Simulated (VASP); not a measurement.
# SrGaSnH (P1) in VASP: further runs

One crystal, SrGaSnH, is run at these levels: PBE; tasks: single point, molecular dynamics.

Everything below comes from runs of VASP 6.6.1. Logs are shortened: lines on timing, memory, paths and dates and some standing lists are left out, and cuts for length are marked.

## 1. The crystal as given

The typed cell holds 4 atoms: a = 4.471 Å, b = 4.471 Å, c = 5.177 Å, α = 90.00°, β = 90.00°, γ = 120.00°.

## 2. Single point, PBE

File INCAR:

```
PREC = Accurate ; ENCUT = 520
EDIFF = 1E-6 ; ISMEAR = 0
SIGMA = 0.1 ; LREAL = False
LASPH = True ; NELM = 100
ALGO = Normal ; ISIF = 2
LWAVE = False ; LCHARG = False
GGA = PE ; NBANDS = 27
```

File KPOINTS:

```
regular mesh
0
Gamma
  4 4 3
```

File POSCAR:

```
SrGaSnH
1.0
    4.4709279500      0.0000011300      0.0000000000
   -2.2354630000      3.8719377500      0.0000000000
    0.0000000000      0.0000000000      5.1773340000
Sr Sn H Ga
1 1 1 1
Direct
    0.0007760615     -0.0018941422      0.0012585628
    0.3343823732      0.6674995284      0.4516467356
    0.6640392717      0.3178713939      0.9241258146
    0.6645606479      0.3346715089      0.5996551507
```

Potentials or basis: VASP PAW PBE potentials, release 64 (Sr_sv, Sn_d, H, Ga_d).

Run with:

```console
cat potpaw_PBE.64/Sr_sv/POTCAR potpaw_PBE.64/Sn_d/POTCAR potpaw_PBE.64/H/POTCAR potpaw_PBE.64/Ga_d/POTCAR > POTCAR
mpirun -np 1 vasp_std > vasp.out
```

OUTCAR:

```text
PREC = Accurate
   ENCUT = 520
   EDIFF = 1E-6
   ISMEAR = 0
   LREAL = False
   LASPH = True
   NELM = 100
   ISIF = 2
   GGA = PE

 ion  position               nearest neighbor table
   1  0.001  0.998  0.001-   3 2.57   3 2.60   3 2.66   4 3.30   4 3.31   4 3.33   2 3.47   2 3.48
                             2 3.49   2 3.84   2 3.84   2 3.85   4 4.02   4 4.03
   2  0.334  0.667  0.452-   4 2.68   4 2.69   4 2.70   1 3.47   1 3.48   1 3.49   1 3.84   1 3.84
                             1 3.85
   3  0.664  0.318  0.924-   4 1.68   1 2.57   1 2.60   1 2.66
   4  0.665  0.335  0.600-   3 1.68   2 2.68   2 2.69   2 2.70   1 3.30   1 3.31   1 3.33   1 4.02
                             1 4.03

  LATTYP: Found a hexagonal cell.
 ALAT       =     4.4709279500
 C/A-ratio  =     1.1579998734

  Lattice vectors:

 A1 = (   4.4709279500,   0.0000011300,   0.0000000000)
 A2 = (  -2.2354630000,   3.8719377500,   0.0000000000)
 A3 = (   0.0000000000,   0.0000000000,   5.1773340000)

Analysis of symmetry for initial positions (statically):
=====================================================================
 Subroutine PRICEL returns:
 Original cell was already a primitive cell.

 Routine SETGRP: Setting up the symmetry group for a
 hexagonal supercell.

 Subroutine GETGRP returns: Found  1 space group operations
 (whereof  1 operations were pure point group operations)
 out of a pool of 24 trial point group operations.

The static configuration has the point symmetry C_1 .

Analysis of symmetry for dynamics (positions and initial velocities):
=====================================================================
 Subroutine PRICEL returns:
 Original cell was already a primitive cell.

 Routine SETGRP: Setting up the symmetry group for a
 hexagonal supercell.

 Subroutine GETGRP returns: Found  1 space group operations
 (whereof  1 operations were pure point group operations)
 out of a pool of 24 trial point group operations.

The dynamic configuration has the point symmetry C_1 .

 Subroutine INISYM returns: Found  1 space group operations
 (whereof  1 operations are pure point group operations),
 and found     1 'primitive' translations

----------------------------------------------------------------------------------------

                                     Primitive cell

  volume of cell :      89.6256

  direct lattice vectors                    reciprocal lattice vectors
     4.470927950  0.000001130  0.000000000     0.223667182  0.129134232  0.000000000
    -2.235463000  3.871937750  0.000000000    -0.000000065  0.258268577  0.000000000
     0.000000000  0.000000000  5.177334000     0.000000000  0.000000000  0.193149602

  length of vectors
     4.470927950  4.470927953  5.177334000     0.258268577  0.258268577  0.193149602

  position of ions in fractional coordinates (direct lattice)
     0.000776061  0.998105858  0.001258563
     0.334382373  0.667499528  0.451646736
     0.664039272  0.317871394  0.924125815
     0.664560648  0.334671509  0.599655151

  ion indices of the primitive-cell ions
   primitive index   ion index
                 1           1
                 2           2
                 3           3
                 4           4

----------------------------------------------------------------------------------------

 KPOINTS: regular mesh

Automatic generation of k-mesh.
 Grid dimensions read from file:
 generate k-points for:    4    4    3

 Generating k-lattice:

  Cartesian coordinates                     Fractional coordinates (reciprocal lattice)
     0.055916795  0.032283558  0.000000000     0.250000000  0.000000000  0.000000000
    -0.000000016  0.064567144  0.000000000     0.000000000  0.250000000  0.000000000
     0.000000000  0.000000000  0.064383201     0.000000000  0.000000000  0.333333333

  Length of vectors
     0.064567144  0.064567144  0.064383201

  Shift w.r.t. Gamma in fractional coordinates (k-lattice)
     0.000000000  0.000000000  0.000000000

 Subroutine IBZKPT returns following result:
 ===========================================

 Found     26 irreducible k-points:

 Following reciprocal coordinates:
            Coordinates               Weight
  0.000000  0.000000  0.000000      1.000000
  0.250000  0.000000  0.000000      2.000000
  0.000000  0.250000  0.000000      2.000000
 -0.250000  0.250000  0.000000      2.000000
  0.500000  0.000000  0.000000      1.000000
  0.000000  0.500000  0.000000      1.000000
[... 16 lines left out ...]
  0.500000  0.250000  0.333333      2.000000
 -0.250000 -0.250000  0.333333      2.000000
 [... further k-points ...]
   k-points           NKPTS =     26   k-points in BZ     NKDIM =     26   number of bands    NBANDS=     27
   number of dos      NEDOS =    301   number of ions     NIONS =      4
   total plane-waves  NPLWV =  51840
   dimension x,y,z NGX =    36 NGY =   36 NGZ =   40
   dimension x,y,z NGXF=    72 NGYF=   72 NGZF=   80
   ions per type =               1   1   1   1
   NGX,Y,Z   is equivalent  to a cutoff of  13.39, 13.39, 12.84 a.u.
   NGXF,Y,Z  is equivalent  to a cutoff of  26.77, 26.77, 25.69 a.u.
 SYSTEM =  unknown system
   PREC   = accura    normal or accurate (medium, high low for compatibility)
   ISTART =      0    job   : 0-new  1-cont  2-samecut
   ICHARG =      2    charge: 1-file 2-atom 10-const
   ISPIN  =      1    spin polarized calculation?
   LNONCOLLINEAR =      F non collinear calculations
   LSORBIT =      F    spin-orbit coupling
   LASPH  =      T    aspherical Exc in radial PAW
   ENCUT  =  520.0 eV  38.22 Ry    6.18 a.u.   8.31  8.31  9.63*2*pi/ulx,y,z
   NELM   =    100;   NELMIN=  2; NELMDL= -5     # of ELM steps
   EDIFF  = 0.1E-05   stopping-criterion for ELM
   LREAL  =      F    real-space projection
   EDIFFG = 0.1E-04   stopping-criterion for IOM
   NSW    =      0    number of steps for IOM
   IBRION =     -1    ionic relax: 0-MD 1-quasi-New 2-CG
   NFREE  =      0    steps in history (QN), initial steepest desc. (CG)
   ISIF   =      2    stress and relaxation
   ISYM   =      2    0-nonsym 1-usesym 2-fastsym
   POTIM  = 0.5000    time-step for ionic-motion
   TEBEG  =    0.0;   TEEND  =   0.0 temperature during run
   PSTRESS=    0.0 pullay stress
   NELECT =      38.0000    total number of electrons
   NUPDOWN=      -1.0000    fix difference up-down
   EMIN   =  10.00;   EMAX   =-10.00  energy-range for DOS
   EFERMI =   0.00;   METHOD = LEGACY
   ISMEAR =     0;   SIGMA  =   0.10  broadening in eV -4-tet -1-fermi 0-gaus
   EFERMI_NEDOS =   21; number of points for ismear=-14 and -15
   IALGO  =     38    algorithm
   IMIX   =      4    mixing-type and parameters
     AMIX     =   0.40;   BMIX     =  1.00
     AMIX_MAG =   1.60;   BMIX_MAG =  1.00
  volume/ion in A,a.u.               =      22.41       151.21
  Fermi-wavevector in a.u.,A,eV,Ry     =   1.229868  2.324114 20.579846  1.512576
  Thomas-Fermi vector in A             =   2.364739
   LORBIT       =      0    0 simple, 1 ext, 2 COOP (PROOUT), +10 PAW based schemes
   GGA     = PE    functional components
   LHFCALC =     F    Hartree Fock is set to
   AEXX    =    0.0000 exact exchange contribution
   IVDW    =     0    specifies the selected vdW correction
   LEPSILON=     F    determine dielectric tensor
   LRPA    =     F    only Hartree local field effects (RPA)
 non-spin polarized calculation
 Gauss-broadening in eV      SIGMA  =   0.10
  energy-cutoff  :      520.00
  volume of cell :       89.63
 maximum number of plane-waves:      2428
 NGX is ok and might be reduce to    36
   NGX = 17   NGY = 17   NGZ = 19

 number of electron      38.0000005 magnetization

 Free energy of the ion-electron system (eV)
  ---------------------------------------------------
  ext. energy  EPLUGINS =         0.00000000
  ---------------------------------------------------
  free energy    TOTEN  =       -13.47287761 eV

  energy without entropy =      -13.47287736  energy(sigma->0) =      -13.47287749

 E-fermi :   4.8142     XC(G=0):  -9.4454

 val. band max:        4.4996545247   @ k =   0.0000   0.0000   0.3333
 cond. band min:       5.1256989923   @ k =   0.5000   0.0000   0.0000
 fundamental gap:      0.6260444676
 Fermi energy:         4.8141958162

 k-point     1 :       0.0000    0.0000    0.0000
  band No.  band energies     occupation
      1     -31.2917      2.00000
      2     -16.3856      2.00000
      3     -16.3824      2.00000
      4     -16.3214      2.00000
      5     -16.3203      2.00000
      6     -16.3136      2.00000
[... 19 lines left out ...]
     26       8.7376      0.00000
     27       8.7548      0.00000

 k-point     2 :       0.2500    0.0000    0.0000
  band No.  band energies     occupation
      1     -31.2888      2.00000
      2     -16.3859      2.00000
      3     -16.3794      2.00000
      4     -16.3233      2.00000
      5     -16.3207      2.00000
      6     -16.3106      2.00000
[... 19 lines left out ...]
     26       9.9611      0.00000
     27      10.6656      0.00000

 k-point     3 :       0.0000    0.2500    0.0000
  band No.  band energies     occupation
      1     -31.2888      2.00000
      2     -16.3852      2.00000
      3     -16.3801      2.00000
      4     -16.3237      2.00000
      5     -16.3203      2.00000
      6     -16.3106      2.00000
[... 19 lines left out ...]
     26       9.9594      0.00000
     27      10.6685      0.00000

 k-point     4 :      -0.2500    0.2500    0.0000
  band No.  band energies     occupation
      1     -31.2888      2.00000
      2     -16.3874      2.00000
      3     -16.3777      2.00000
      4     -16.3240      2.00000
      5     -16.3200      2.00000
      6     -16.3110      2.00000
[... 19 lines left out ...]
     26       9.9768      0.00000
     27      10.7054      0.00000

 k-point     5 :       0.5000    0.0000    0.0000
  band No.  band energies     occupation
      1     -31.2859      2.00000
      2     -16.3876      2.00000
      3     -16.3751      2.00000
      4     -16.3261      2.00000
      5     -16.3201      2.00000
      6     -16.3076      2.00000
[... 19 lines left out ...]
     26      11.5598      0.00000
     27      11.6591      0.00000

 k-point     6 :       0.0000    0.5000    0.0000
  band No.  band energies     occupation
      1     -31.2859      2.00000
      2     -16.3869      2.00000
      3     -16.3759      2.00000
      4     -16.3265      2.00000
      5     -16.3197      2.00000
      6     -16.3076      2.00000
[... 444 lines left out ...]
      1     -31.2857      2.00000
      2     -16.3828      2.00000
      3     -16.3803      2.00000
      4     -16.3242      2.00000
      5     -16.3220      2.00000
      6     -16.3063      2.00000
[... 19 lines left out ...]
     26      10.2909      0.00000
     27      10.7845      0.00000

 k-point    22 :      -0.2500    0.5000    0.3333
  band No.  band energies     occupation
      1     -31.2857      2.00000
      2     -16.3856      2.00000
      3     -16.3773      2.00000
      4     -16.3246      2.00000
      5     -16.3215      2.00000
      6     -16.3066      2.00000
[... 19 lines left out ...]
     26      10.3136      0.00000
     27      10.8013      0.00000

 k-point    23 :       0.5000    0.2500    0.3333
  band No.  band energies     occupation
      1     -31.2856      2.00000
      2     -16.3860      2.00000
      3     -16.3768      2.00000
      4     -16.3244      2.00000
      5     -16.3217      2.00000
      6     -16.3066      2.00000
[... 19 lines left out ...]
     26      10.2987      0.00000
     27      10.8269      0.00000

 k-point    24 :      -0.2500   -0.2500    0.3333
  band No.  band energies     occupation
      1     -31.2857      2.00000
      2     -16.3828      2.00000
      3     -16.3803      2.00000
      4     -16.3242      2.00000
      5     -16.3220      2.00000
      6     -16.3063      2.00000
[... 19 lines left out ...]
     26      10.2853      0.00000
     27      10.7956      0.00000

 [... further k-points ...]
[... 5 lines left out ...]
  --------------------------------------------------------------------------------------
  -------------------------------------------------------------------------------------
  Total        0.4057585      0.4342089      0.2567395     -0.0378921      0.0654049      0.0215029
  in kB        7.2534709      7.7620601      4.5895596     -0.6773718      1.1691990      0.3843934
  external PRESSURE =       6.5350302 kB  Pullay stress =       0.0000000 kB

 VOLUME and BASIS-vectors are now :
 -----------------------------------------------------------------------------
  energy-cutoff  :      520.00
  volume of cell :       89.63
      direct lattice vectors                 reciprocal lattice vectors
     4.470927950  0.000001130  0.000000000     0.223667182  0.129134232  0.000000000
    -2.235463000  3.871937750  0.000000000    -0.000000065  0.258268577  0.000000000
     0.000000000  0.000000000  5.177334000     0.000000000  0.000000000  0.193149602

 POSITION                                       TOTAL-FORCE (eV/Angst)
 -----------------------------------------------------------------------------------
     -2.22776      3.86460      0.00652        -0.008896     -0.012600     -0.051833
      0.00283      2.58452      2.33833        -0.085096     -0.030280     -0.077107
      2.25828      1.23078      4.78451        -0.031253      0.080789      0.378786
      2.22306      1.29583      3.10461         0.125245     -0.037909     -0.249847
 -----------------------------------------------------------------------------------
    total drift:                                0.000140     -0.000413     -0.000271

  FREE ENERGIE OF THE ION-ELECTRON SYSTEM (eV)
  ---------------------------------------------------
  free  energy   TOTEN  =       -13.4728776061 eV

  energy  without entropy=      -13.4728773647  energy(sigma->0) =      -13.47287749
```

It took 71 s on 1 thread of Intel Xeon Platinum 8259CL at 2.50GHz (Skylake/Cascade Lake), shared host; peak memory 0.26 GiB.

Results:

* Free energy: -13.4729 eV
* Pressure: 0.7 GPa
* Largest force: 0.389 eV/Å
* Band gap on the k mesh: 0.63 eV, indirect (least direct gap 0.95 eV)

Forces in eV/Å, atoms in the order of the input:
```
Sr  -0.009 -0.013 -0.052
Sn  -0.085 -0.030 -0.077
H   -0.031  0.081  0.379
Ga   0.125 -0.038 -0.250
```

Levels at points of the mesh, in eV from the valence-band top:
```csv
k point,band 16,band 17,band 18,band 19,band 20,band 21,band 22,band 23
"(0.00, 0.00, 0.00)",-4.85,-1.72,-0.46,-0.40,0.86,3.07,3.14,3.47
"(0.50, 0.00, 0.00)",-6.69,-3.31,-1.40,-0.86,0.63,1.56,2.55,2.85
"(0.00, 0.50, 0.00)",-6.76,-3.27,-1.39,-0.88,0.63,1.51,2.60,2.84
"(0.50, 0.50, 0.00)",-6.73,-3.34,-1.38,-0.83,0.67,1.56,2.50,2.84
```

Caveat: spin-orbit coupling is left out, which moves the levels of the heavy elements; an odd mesh through Γ misses points on the zone boundary, where band edges often lie. PBE gaps usually lie below the measured ones, often by a third to a half.

## 3. Single point, PBE

File INCAR:

```
SYSTEM = SrGaSnH
ALGO = Normal
EDIFF = 1E-7
ENCUT = 520
GGA = PE
ISIF = 2
ISMEAR = 0
LASPH = .True.
LCHARG = .False.
LREAL = .False.
LWAVE = .False.
NBANDS = 27
NELM = 80
PREC = Accurate
SIGMA = 0.1
```

File KPOINTS:

```
k-points
0
Gamma
  4 4 3
  0 0 0
```

File POSCAR:

```
SrGaSnH
1.0
    4.4709279500      0.0000011300      0.0000000000
   -2.2354630000      3.8719377500      0.0000000000
    0.0000000000      0.0000000000      5.1773340000
Sr Sn H Ga
1 1 1 1
Direct
    0.0016677548     -0.0036831692      0.0027226368
    0.3357877771      0.6685227882      0.4510589813
    0.6664301131      0.3074530955      0.9127392592
    0.6634961427      0.3364517547      0.5988810071
```

Potentials or basis: VASP PAW PBE potentials, release 64 (Sr_sv, Sn_d, H, Ga_d).

Run with:

```console
cat potpaw_PBE.64/Sr_sv/POTCAR potpaw_PBE.64/Sn_d/POTCAR potpaw_PBE.64/H/POTCAR potpaw_PBE.64/Ga_d/POTCAR > POTCAR
mpirun -np 1 vasp_std > vasp.out
```

It took 83 s on 1 thread of Intel Xeon Platinum 8259CL at 2.50GHz (Skylake/Cascade Lake), shared host; peak memory 0.26 GiB.

The run converged. Its results:

```
Free energy            : -13.4331 eV
Pressure               : 1.0 GPa
Largest force          : 0.772 eV/Å
Band gap on the k mesh : 0.57 eV, indirect (least direct gap 0.94 eV)
```

Forces on the atoms (eV/Å):
```
Sr  -0.001 -0.007 -0.074
Sn  -0.150 -0.047 -0.108
H   -0.064  0.108  0.761
Ga   0.215 -0.055 -0.580
```

Stress tensor (GPa, compression positive):
```
 0.74 -0.12  0.11
-0.12  0.85  0.13
 0.11  0.13  1.40
```

Levels at points of the mesh, in eV from the valence-band top:
```csv
k point,band 16,band 17,band 18,band 19,band 20,band 21,band 22,band 23
"(0.00, 0.00, 0.00)",-4.97,-1.70,-0.50,-0.41,0.84,3.02,3.13,3.43
"(0.50, 0.00, 0.00)",-6.74,-3.38,-1.44,-0.82,0.57,1.57,2.56,2.81
"(0.00, 0.50, 0.00)",-6.84,-3.32,-1.42,-0.86,0.58,1.49,2.63,2.80
"(0.50, 0.50, 0.00)",-6.78,-3.45,-1.40,-0.78,0.64,1.59,2.46,2.79
```

Caveat: spin-orbit coupling is left out, which moves the levels of the heavy elements; an odd mesh through Γ misses points on the zone boundary, where band edges often lie.

## 4. Single point, PBE

File INCAR:

```
SYSTEM = SrGaSnH
PREC = Accurate
ENCUT = 520
EDIFF = 1E-7
ISMEAR = 0
SIGMA = 0.1
LREAL = .FALSE.
LASPH = .TRUE.
NELM = 60
ALGO = Normal
ISIF = 2
LWAVE = .FALSE.
LCHARG = .FALSE.
GGA = PE
NBANDS = 27
```

File KPOINTS:

```
regular mesh
0
G
  4 4 3
  0 0 0
```

File POSCAR:

```
SrGaSnH
1.0
    4.4709279500      0.0000011300      0.0000000000
   -2.2354630000      3.8719377500      0.0000000000
    0.0000000000      0.0000000000      5.1773340000
Sr Sn H Ga
1 1 1 1
Direct
    0.0030853270     -0.0049290574      0.0040115241
    0.3369257077      0.6699138227      0.4506004442
    0.6739943835      0.3002887219      0.9077183353
    0.6629092403      0.3377789973      0.5982961501
```

Run with:

```console
cat potpaw_PBE.64/Sr_sv/POTCAR potpaw_PBE.64/Sn_d/POTCAR potpaw_PBE.64/H/POTCAR potpaw_PBE.64/Ga_d/POTCAR > POTCAR
mpirun -np 1 vasp_std > vasp.out
```

Wall time 80 s (1 thread of Intel Xeon Platinum 8259CL at 2.50GHz (Skylake/Cascade Lake), shared host); peak memory 0.26 GiB.

Results (log left out):

| Quantity | Value |
| --- | --- |
| Free energy | -13.4030 eV |
| Pressure | 1.2 GPa |
| Largest force | 0.924 eV/Å |
| Band gap on the k mesh | 0.54 eV, indirect (least direct gap 0.92 eV) |

Forces on the atoms (eV/Å):
```
Sr   0.021 -0.005 -0.089
Sn  -0.168 -0.075 -0.117
H   -0.118  0.130  0.907
Ga   0.265 -0.050 -0.702
```

Stress tensor (GPa, compression positive):
```
 0.78 -0.12  0.14
-0.12  0.95  0.14
 0.14  0.14  1.76
```

Levels at points of the mesh, in eV from the valence-band top:
| k point | band 17 | band 18 | band 19 | band 20 | band 21 | band 22 |
| --- | --- | --- | --- | --- | --- | --- |
| (0.00, 0.00, 0.00) | -1.70 | -0.53 | -0.41 | 0.83 | 2.99 | 3.12 |
| (0.50, 0.00, 0.00) | -3.40 | -1.46 | -0.81 | 0.54 | 1.56 | 2.57 |
| (0.00, 0.50, 0.00) | -3.34 | -1.44 | -0.85 | 0.55 | 1.47 | 2.64 |
| (0.50, 0.50, 0.00) | -3.52 | -1.41 | -0.74 | 0.64 | 1.61 | 2.40 |

Caveat: spin-orbit coupling is left out, which moves the levels of the heavy elements; an odd mesh through Γ misses points on the zone boundary, where band edges often lie.

(Continued in part 2 of 2.)
